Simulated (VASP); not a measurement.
# La3Te4 (I-43d) in VASP: further runs

Runs on La3Te4. Level: PBEsol. Tasks: relaxation of cell and atoms.

Program: VASP 6.6.1. These are calculated values, not measurements. Logs are shortened: lines on timing, memory, paths and dates and some standing lists are left out, and cuts for length are marked.

## (1) The structure

Symmetry: I-43d, No. 220, cubic system. Conventional cell: a = 9.619 Å, b = 9.619 Å, c = 9.619 Å, α = 90.00°, β = 90.00°, γ = 90.00°. La (site symmetry -4) has 8 Te at 3.33 Å as nearest neighbours. Around Te (site symmetry 3) lie 6 La at 3.33 Å and 3 Te at 3.59 Å.

## (2) Relaxation of cell and atoms, PBEsol

INCAR reads:

```
PREC = Accurate ; ENCUT = 600
EDIFF = 1E-6 ; ISMEAR = 1
SIGMA = 0.1 ; LREAL = False
LASPH = True ; NELM = 80
ALGO = Normal ; ISIF = 3
LWAVE = False ; LCHARG = False
GGA = PS ; IBRION = 2
NSW = 90 ; EDIFFG = -0.01
KPAR = 4
```

KPOINTS reads:

```
regular mesh
0
Gamma
  6 6 6
```

POSCAR reads:

```
La3Te4
1.0
   -4.8095000000      4.8095000000      4.8095000000
    4.8095000000     -4.8095000000      4.8095000000
    4.8095000000      4.8095000000     -4.8095000000
La Te
6 8
Direct
    0.2500000000      0.6250000000      0.3750000000
    0.3750000000      0.2500000000      0.6250000000
    0.7500000000      0.8750000000      0.1250000000
    0.1250000000      0.7500000000      0.8750000000
    0.6250000000      0.3750000000      0.2500000000
    0.8750000000      0.1250000000      0.7500000000
    0.1660000000      0.1660000000      0.1660000000
    0.8340000000      0.5000000000      0.0000000000
    0.5000000000      0.0000000000      0.3340000000
    0.0000000000      0.8340000000      0.5000000000
    0.3340000000      0.5000000000      0.0000000000
    0.6660000000      0.6660000000      0.6660000000
    0.0000000000      0.3340000000      0.5000000000
    0.5000000000      0.0000000000      0.8340000000
```

Potentials or basis: VASP PAW PBE potentials, release 64 (La, Te).

On the command line:

```
cat potpaw_PBE.64/La/POTCAR potpaw_PBE.64/Te/POTCAR > POTCAR
mpirun -np 4 vasp_std > vasp.out
```

OUTCAR:

```text
PREC = Accurate
   ENCUT = 600
   EDIFF = 1E-6
   ISMEAR = 1
   LREAL = False
   LASPH = True
   NELM = 80
   ISIF = 3
   GGA = PS
   IBRION = 2
   NSW = 90
   EDIFFG = -0.01

 ion  position               nearest neighbor table
   1  0.250  0.625  0.375-  13 3.33   9 3.33  12 3.33   8 3.33  11 3.33  14 3.33   7 3.33  10 3.33

   2  0.375  0.250  0.625-   9 3.33  10 3.33  11 3.33  12 3.33   7 3.33   8 3.33  13 3.33  14 3.33

   3  0.750  0.875  0.125-  14 3.33  11 3.33  10 3.33   7 3.33  12 3.33  13 3.33   8 3.33   9 3.33
[... 9 lines left out ...]
   8  0.834  0.500  0.000-   4 3.33   1 3.33   6 3.33   2 3.33   3 3.33   5 3.33  12 3.59  10 3.59
                            14 3.59
   9  0.500  0.000  0.334-   2 3.33   1 3.33   6 3.33   5 3.33   4 3.33   3 3.33   7 3.59  11 3.59
                            13 3.59
  10  0.000  0.834  0.500-   6 3.33   3 3.33   2 3.33   4 3.33   5 3.33   1 3.33  14 3.59  12 3.59
                             8 3.59
  11  0.334  0.500  0.000-   5 3.33   3 3.33   2 3.33   1 3.33   4 3.33   6 3.33   9 3.59   7 3.59
                            13 3.59
  12  0.666  0.666  0.666-   1 3.33   5 3.33   2 3.33   3 3.33   6 3.33   4 3.33   8 3.59  14 3.59
                            10 3.59
  13  0.000  0.334  0.500-   1 3.33   4 3.33   5 3.33   2 3.33   3 3.33   6 3.33   7 3.59  11 3.59
                             9 3.59
  14  0.500  0.000  0.834-   3 3.33   4 3.33   5 3.33   1 3.33   6 3.33   2 3.33  12 3.59  10 3.59
                             8 3.59

  LATTYP: Found a body centered cubic cell.
 ALAT       =     9.6190000000

  Lattice vectors:

 A1 = (  -4.8095000000,   4.8095000000,   4.8095000000)
 A2 = (   4.8095000000,  -4.8095000000,   4.8095000000)
 A3 = (   4.8095000000,   4.8095000000,  -4.8095000000)

Analysis of symmetry for initial positions (statically):
=====================================================================
 Subroutine PRICEL returns:
 Original cell was already a primitive cell.

 Routine SETGRP: Setting up the symmetry group for a
 body centered cubic supercell.

 Subroutine GETGRP returns: Found 24 space group operations
 (whereof  3 operations were pure point group operations)
 out of a pool of 48 trial point group operations.

The static configuration has the point symmetry C_3 .
 The point group associated with its full space group is T_d .

Analysis of symmetry for dynamics (positions and initial velocities):
=====================================================================
 Subroutine PRICEL returns:
 Original cell was already a primitive cell.

 Routine SETGRP: Setting up the symmetry group for a
 body centered cubic supercell.

 Subroutine GETGRP returns: Found 24 space group operations
 (whereof  3 operations were pure point group operations)
 out of a pool of 48 trial point group operations.

The dynamic configuration has the point symmetry C_3 .
 The point group associated with its full space group is T_d .

 Subroutine INISYM returns: Found 24 space group operations
 (whereof  3 operations are pure point group operations),
 and found     1 'primitive' translations

----------------------------------------------------------------------------------------

                                     Primitive cell

  volume of cell :     444.9998

  direct lattice vectors                    reciprocal lattice vectors
    -4.809500000  4.809500000  4.809500000     0.000000000  0.103960911  0.103960911
     4.809500000 -4.809500000  4.809500000     0.103960911  0.000000000  0.103960911
     4.809500000  4.809500000 -4.809500000     0.103960911  0.103960911  0.000000000

  length of vectors
     8.330298359  8.330298359  8.330298359     0.147022930  0.147022930  0.147022930

  position of ions in fractional coordinates (direct lattice)
     0.250000000  0.625000000  0.375000000
     0.375000000  0.250000000  0.625000000
     0.750000000  0.875000000  0.125000000
     0.125000000  0.750000000  0.875000000
     0.625000000  0.375000000  0.250000000
     0.875000000  0.125000000  0.750000000
     0.166000000  0.166000000  0.166000000
     0.834000000  0.500000000  0.000000000
     0.500000000  0.000000000  0.334000000
     0.000000000  0.834000000  0.500000000
     0.334000000  0.500000000  0.000000000
     0.666000000  0.666000000  0.666000000
     0.000000000  0.334000000  0.500000000
     0.500000000  0.000000000  0.834000000

  ion indices of the primitive-cell ions
   primitive index   ion index
                 1           1
                 2           2
                 3           3
                 4           4
                 5           5
                 6           6
                 7           7
                 8           8
                 9           9
                10          10
                11          11
                12          12
                13          13
                14          14

----------------------------------------------------------------------------------------

 KPOINTS: regular mesh

Automatic generation of k-mesh.
 Grid dimensions read from file:
 generate k-points for:    6    6    6

 Generating k-lattice:

  Cartesian coordinates                     Fractional coordinates (reciprocal lattice)
     0.000000000  0.017326818  0.017326818     0.166666667  0.000000000  0.000000000
     0.017326818  0.000000000  0.017326818     0.000000000  0.166666667  0.000000000
     0.017326818  0.017326818  0.000000000     0.000000000  0.000000000  0.166666667

  Length of vectors
     0.024503822  0.024503822  0.024503822

  Shift w.r.t. Gamma in fractional coordinates (k-lattice)
     0.000000000  0.000000000  0.000000000

 Subroutine IBZKPT returns following result:
 ===========================================

 Found     16 irreducible k-points:

 Following reciprocal coordinates:
            Coordinates               Weight
  0.000000  0.000000  0.000000      1.000000
  0.166667  0.000000  0.000000     12.000000
  0.333333  0.000000  0.000000     12.000000
  0.500000  0.000000  0.000000      6.000000
  0.166667  0.166667  0.000000     24.000000
  0.333333  0.166667 -0.000000     48.000000
[... 8 lines left out ...]
  0.500000  0.500000  0.333333     12.000000
  0.500000  0.500000  0.500000      1.000000
   k-points           NKPTS =     16   k-points in BZ     NKDIM =     16   number of bands    NBANDS=     68
   number of dos      NEDOS =    301   number of ions     NIONS =     14
   total plane-waves  NPLWV = 343000
   dimension x,y,z NGX =    70 NGY =   70 NGZ =   70
   dimension x,y,z NGXF=   140 NGYF=  140 NGZF=  140
   ions per type =               6   8
   NGX,Y,Z   is equivalent  to a cutoff of  13.97, 13.97, 13.97 a.u.
   NGXF,Y,Z  is equivalent  to a cutoff of  27.94, 27.94, 27.94 a.u.
 SYSTEM =  unknown system
   PREC   = accura    normal or accurate (medium, high low for compatibility)
   ISTART =      0    job   : 0-new  1-cont  2-samecut
   ICHARG =      2    charge: 1-file 2-atom 10-const
   ISPIN  =      1    spin polarized calculation?
   LNONCOLLINEAR =      F non collinear calculations
   LSORBIT =      F    spin-orbit coupling
   LASPH  =      T    aspherical Exc in radial PAW
   ENCUT  =  600.0 eV  44.10 Ry    6.64 a.u.  16.64 16.64 16.64*2*pi/ulx,y,z
   NELM   =     80;   NELMIN=  2; NELMDL= -5     # of ELM steps
   EDIFF  = 0.1E-05   stopping-criterion for ELM
   LREAL  =      F    real-space projection
   EDIFFG = -.1E-01   stopping-criterion for IOM
   NSW    =     90    number of steps for IOM
   IBRION =      2    ionic relax: 0-MD 1-quasi-New 2-CG
   NFREE  =      1    steps in history (QN), initial steepest desc. (CG)
   ISIF   =      3    stress and relaxation
   ISYM   =      2    0-nonsym 1-usesym 2-fastsym
   POTIM  = 0.5000    time-step for ionic-motion
   TEBEG  =    0.0;   TEEND  =   0.0 temperature during run
   PSTRESS=    0.0 pullay stress
   NELECT =     114.0000    total number of electrons
   NUPDOWN=      -1.0000    fix difference up-down
   EMIN   =  10.00;   EMAX   =-10.00  energy-range for DOS
   EFERMI =   0.00;   METHOD = LEGACY
   ISMEAR =     1;   SIGMA  =   0.10  broadening in eV -4-tet -1-fermi 0-gaus
   EFERMI_NEDOS =   21; number of points for ismear=-14 and -15
   IALGO  =     38    algorithm
   IMIX   =      4    mixing-type and parameters
     AMIX     =   0.40;   BMIX     =  1.00
     AMIX_MAG =   1.60;   BMIX_MAG =  1.00
  volume/ion in A,a.u.               =      31.79       214.50
  Fermi-wavevector in a.u.,A,eV,Ry     =   1.039736  1.964817 14.708598  1.081051
  Thomas-Fermi vector in A             =   2.174280
   LORBIT       =      0    0 simple, 1 ext, 2 COOP (PROOUT), +10 PAW based schemes
   GGA     = PS    functional components
   LHFCALC =     F    Hartree Fock is set to
   AEXX    =    0.0000 exact exchange contribution
   IVDW    =     0    specifies the selected vdW correction
   LEPSILON=     F    determine dielectric tensor
   LRPA    =     F    only Hartree local field effects (RPA)
 conjugate gradient relaxation of ions
 non-spin polarized calculation
 Methfessel and Paxton  Order N= 1 SIGMA  =   0.10
  energy-cutoff  :      600.00
  volume of cell :      445.00
 maximum number of plane-waves:     14940
 NGX is ok and might be reduce to    70
   NGX = 33   NGY = 33   NGZ = 33

--------------------------------------- Ionic step        1  -------------------------------------------

 number of electron     113.9999996 magnetization

 Free energy of the ion-electron system (eV)
  ---------------------------------------------------
  ext. energy  EPLUGINS =         0.00000000
  ---------------------------------------------------
  free energy    TOTEN  =       -82.71784271 eV

  energy without entropy =      -82.71645569  energy(sigma->0) =      -82.71738037

------------------------ aborting loop because EDIFF is reached ----------------------------------------

  FORCE on cell =-STRESS in cart. coord.  units (eV):
  Direction    XX          YY          ZZ          XY          YZ          ZX
  --------------------------------------------------------------------------------------
  -------------------------------------------------------------------------------------
  Total       -5.1373455     -5.1373455     -5.1373455     -0.0000000      0.0000000      0.0000000
  in kB      -18.4965009    -18.4965009    -18.4965009     -0.0000000      0.0000000      0.0000000
  external PRESSURE =     -18.4965009 kB  Pullay stress =       0.0000000 kB
[... 227 lines left out ...]
--------------------------------------- Ionic step        6  -------------------------------------------

 number of electron     114.0000000 magnetization

 E-fermi :   8.9978     XC(G=0): -10.0150

 val. band max:        8.9968658052   @ k =   0.5000   0.0000   0.0000
 cond. band min:       9.0021888557   @ k =  -0.1667   0.1667   0.1667
 fundamental gap:      0.0053230505
 Fermi energy:         8.9977580232

 k-point     1 :       0.0000    0.0000    0.0000
  band No.  band energies     occupation
      1     -24.5712      2.00000
      2     -24.5483      2.00000
      3     -24.5483      2.00000
      4     -24.5483      2.00000
      5     -24.5410      2.00000
      6     -24.5410      2.00000
[... 1220 lines left out ...]
--------------------------------------- Ionic step        8  -------------------------------------------

 number of electron     114.0000000 magnetization

 Free energy of the ion-electron system (eV)
  ---------------------------------------------------
  ext. energy  EPLUGINS =         0.00000000
  ---------------------------------------------------
  free energy    TOTEN  =       -82.96018314 eV

  energy without entropy =      -82.96196907  energy(sigma->0) =      -82.96077845

 E-fermi :   8.9584     XC(G=0):  -9.9990

 val. band max:        8.9567928120   @ k =   0.5000   0.0000   0.0000
 cond. band min:       8.9634680836   @ k =  -0.1667   0.1667   0.1667
 fundamental gap:      0.0066752716
 Fermi energy:         8.9584397398

 k-point     1 :       0.0000    0.0000    0.0000
  band No.  band energies     occupation
      1     -24.6224      2.00000
      2     -24.6000      2.00000
      3     -24.6000      2.00000
      4     -24.6000      2.00000
      5     -24.5928      2.00000
      6     -24.5928      2.00000
[... 1166 lines left out ...]
  FREE ENERGIE OF THE ION-ELECTRON SYSTEM (eV)
  ---------------------------------------------------
  free  energy   TOTEN  =       -82.9601831442 eV

  energy  without entropy=      -82.9619690674  energy(sigma->0) =      -82.96077845

 reached required accuracy - stopping structural energy minimisation
```

Run time: 42 min. Hardware: 4 MPI ranks of Intel Xeon Platinum 8488C (Sapphire Rapids), shared host; peak memory 1.1 GiB.

What came out:

| Item | Value |
| --- | --- |
| Free energy | -82.9602 eV |
| Relaxed volume | 30.84 Å³/atom |
| Relaxed cell | a = 8.247 Å, b = 8.247 Å, c = 8.247 Å, α = 109.47°, β = 109.47°, γ = 109.47° |
| Space group after relaxing (to 0.05 Å) | I-43d (No. 220) |
| Energy gained by relaxing | 17.3 meV/atom |
| Ionic steps | 8 |
| Pressure after relaxing | 0.0 GPa |
| Band gap on the k mesh | none (metal or under the smearing width) |

Step by step:
```tsv
step	energy change (eV)	largest force (eV/Å)	pressure (GPa)	volume (Å³)
1	0.0000	0.4090	-1.85	445.00
2	-0.1091	0.3334	1.31	421.78
3	-0.1265	0.3575	0.39	427.85
4	-0.1767	0.2666	0.31	428.43
5	-0.2412	0.0010	0.22	430.14
6	-0.2413	0.0057	0.22	430.19
7	-0.2396	0.0127	-0.35	434.21
8	-0.2423	0.0013	-0.01	431.75
```

Final structure:
```cif
data_structure
_symmetry_space_group_name_H-M 'P 1'
_symmetry_Int_Tables_number 1
_cell_length_a 8.2468
_cell_length_b 8.2468
_cell_length_c 8.2468
_cell_angle_alpha 109.471
_cell_angle_beta 109.471
_cell_angle_gamma 109.471
_cell_volume 431.75
loop_
_atom_site_label
_atom_site_type_symbol
_atom_site_fract_x
_atom_site_fract_y
_atom_site_fract_z
_atom_site_occupancy
La1 La 0.25000 0.62500 0.37500 1
La2 La 0.37500 0.25000 0.62500 1
La3 La 0.75000 0.87500 0.12500 1
La4 La 0.12500 0.75000 0.87500 1
La5 La 0.62500 0.37500 0.25000 1
La6 La 0.87500 0.12500 0.75000 1
Te1 Te 0.15472 0.15472 0.15472 1
Te2 Te 0.84528 0.50000 0.00000 1
Te3 Te 0.50000 0.00000 0.34528 1
Te4 Te 0.00000 0.84528 0.50000 1
Te5 Te 0.34528 0.50000 0.00000 1
Te6 Te 0.65472 0.65472 0.65472 1
Te7 Te 0.00000 0.34528 0.50000 1
Te8 Te 0.50000 0.00000 0.84528 1
```

Caveat: the PAW data sets were made with another functional, which shifts forces and pressure a little. The run has no spin-orbit coupling, so splittings on La, Te are missing.

## (3) Relaxation of cell and atoms, PBEsol

This run uses another cell than the first one, of 30.84 Å³/atom, 0.970 times its volume.

INCAR reads:

```
PREC = Accurate ; ENCUT = 600
EDIFF = 1E-7 ; ISMEAR = 1
SIGMA = 0.1 ; LREAL = False
LASPH = True ; NELM = 80
ALGO = Normal ; ISIF = 3
LWAVE = False ; LCHARG = False
GGA = PS ; IBRION = 2
NSW = 90 ; EDIFFG = -0.005
KPAR = 4
```

KPOINTS is that of step 2.

POSCAR reads:

```
La3Te4                                  
1.0
   -4.7612696479      4.7612696479      4.7612696479
    4.7612696479     -4.7612696479      4.7612696479
    4.7612696479      4.7612696479     -4.7612696479
  La              Te            
     6     8
Direct
     0.2500000000000000    0.6250000000000000    0.3750000000000000
     0.3750000000000000    0.2500000000000000    0.6250000000000000
     0.7500000000000000    0.8750000000000000    0.1250000000000000
     0.1250000000000000    0.7500000000000000    0.8750000000000000
     0.6250000000000000    0.3750000000000000    0.2500000000000000
     0.8750000000000000    0.1250000000000000    0.7500000000000000
     0.1547202750260951    0.1547202750260951    0.1547202750260951
     0.8452797249739049    0.5000000000000000    1.0000000000000000
     0.5000000000000000    0.0000000000000000    0.3452797249739049
     0.0000000000000000    0.8452797249739049    0.5000000000000000
     0.3452797249739049    0.5000000000000000    0.0000000000000000
     0.6547202750260951    0.6547202750260951    0.6547202750260951
     1.0000000000000000    0.3452797249739049    0.5000000000000000
     0.5000000000000000    0.0000000000000000    0.8452797249739049
```

Potentials or basis: VASP PAW PBE potentials, release 64 (La, Te).

On the command line:

```
cat potpaw_PBE.64/La/POTCAR potpaw_PBE.64/Te/POTCAR > POTCAR
mpirun -np 4 vasp_std > vasp.out
```

Run time: 10 min. Hardware: 4 MPI ranks of Intel Xeon Platinum 8488C (Sapphire Rapids), shared host; peak memory 1 GiB.

Results (log left out):

```
Free energy             : -82.9596 eV
Pressure after relaxing : 0.0 GPa
Band gap on the k mesh  : none (metal or under the smearing width)
```

Final structure:
```
La Te
1.0
    -4.76127    4.76127    4.76127
     4.76127   -4.76127    4.76127
     4.76127    4.76127   -4.76127
La Te
6 8
Direct
  0.25000 0.62500 0.37500
  0.37500 0.25000 0.62500
  0.75000 0.87500 0.12500
  0.12500 0.75000 0.87500
  0.62500 0.37500 0.25000
  0.87500 0.12500 0.75000
  0.15472 0.15472 0.15472
  0.84528 0.50000 0.00000
  0.50000 0.00000 0.34528
  0.00000 0.84528 0.50000
  0.34528 0.50000 0.00000
  0.65472 0.65472 0.65472
  0.00000 0.34528 0.50000
  0.50000 0.00000 0.84528
```

Levels at points of the mesh, in eV from the Fermi level:
```csv
k point,band 52,band 53,band 54,band 55,band 56,band 57,band 58,band 59,band 60,band 61
"(0.00, 0.00, 0.00)",-2.14,-2.14,-1.69,-1.69,-1.69,-0.55,-0.55,-0.18,-0.18,-0.18
"(0.50, 0.00, 0.00)",-2.54,-2.50,-2.50,-1.81,-1.81,0.00,0.00,0.36,0.36,0.54
"(0.50, 0.50, 0.50)",-2.89,-1.68,-1.68,-1.68,-1.68,0.58,0.58,0.58,0.58,0.58
```

Caveat: the relaxation stopped at its first step, so nothing moved; the PAW data sets were made with another functional, which shifts forces and pressure a little. The run has no spin-orbit coupling, so splittings on La, Te are missing.
